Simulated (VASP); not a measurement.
Input of a VASP 6.6.1 run:

Contents of INCAR:

```
SYSTEM = Mg3Ti
ALGO     = Normal         ! electronic algorithm
EDIFF    = 1E-7           ! SCF threshold, eV
ENCUT    = 520            ! plane-wave cutoff, eV
GGA      = PE             ! functional
ISIF     = 2              ! what is computed and relaxed
ISMEAR   = -1             ! smearing method
LASPH    = .True.         ! aspherical terms in the spheres
LCHARG   = .False.        ! write CHGCAR
LREAL    = .False.        ! projectors in reciprocal space
LWAVE    = .False.        ! write WAVECAR
NBANDS   = 17             ! bands
NELM     = 60             ! most SCF steps
PREC     = Accurate       ! precision mode
SIGMA    = 0.05           ! smearing width, eV
```

KPOINTS

```
k-points
0
Gamma
  9 5 5
  0 0 0
```

The input POSCAR:

```
Mg3Ti
1.0
    3.0674040000      0.0000000000      0.0000000000
    0.0000000000      5.0495740000      0.0000000000
    0.0000000000      0.0000000000      5.4746370000
Ti Mg
1 3
Direct
    0.4958500000      0.0017280000      0.1666210000
    0.4947560000      0.5010490000      0.8421190000
   -0.0013000000      0.4935790000      0.3252470000
   -0.0033470000     -0.0026350000      0.6711260000
```

Potentials or basis: VASP PAW PBE potentials, release 64 (Ti_sv, Mg).

Launch:

```sh
$ cat potpaw_PBE.64/Ti_sv/POTCAR potpaw_PBE.64/Mg/POTCAR > POTCAR
$ mpirun -np 1 vasp_std > vasp.out
```

Problem. Estimate the largest force.

Solution. 0.186 eV/Å.

Problem. Predict the pressure.

Solution. -0.5 GPa.

Problem. What does it give for the band gap on the k mesh?

Solution. None (metal or under the smearing width).

Stress tensor (GPa, compression positive):
```
-0.24 -0.01 -0.03
-0.01 -1.36  0.05
-0.03  0.05  0.00
```

The PBE single point behind this (4 atoms in its input) took 1.8 min (wall time) on one MPI rank of Intel Xeon Platinum 8488C (Sapphire Rapids). The host was shared, so the time is rough.
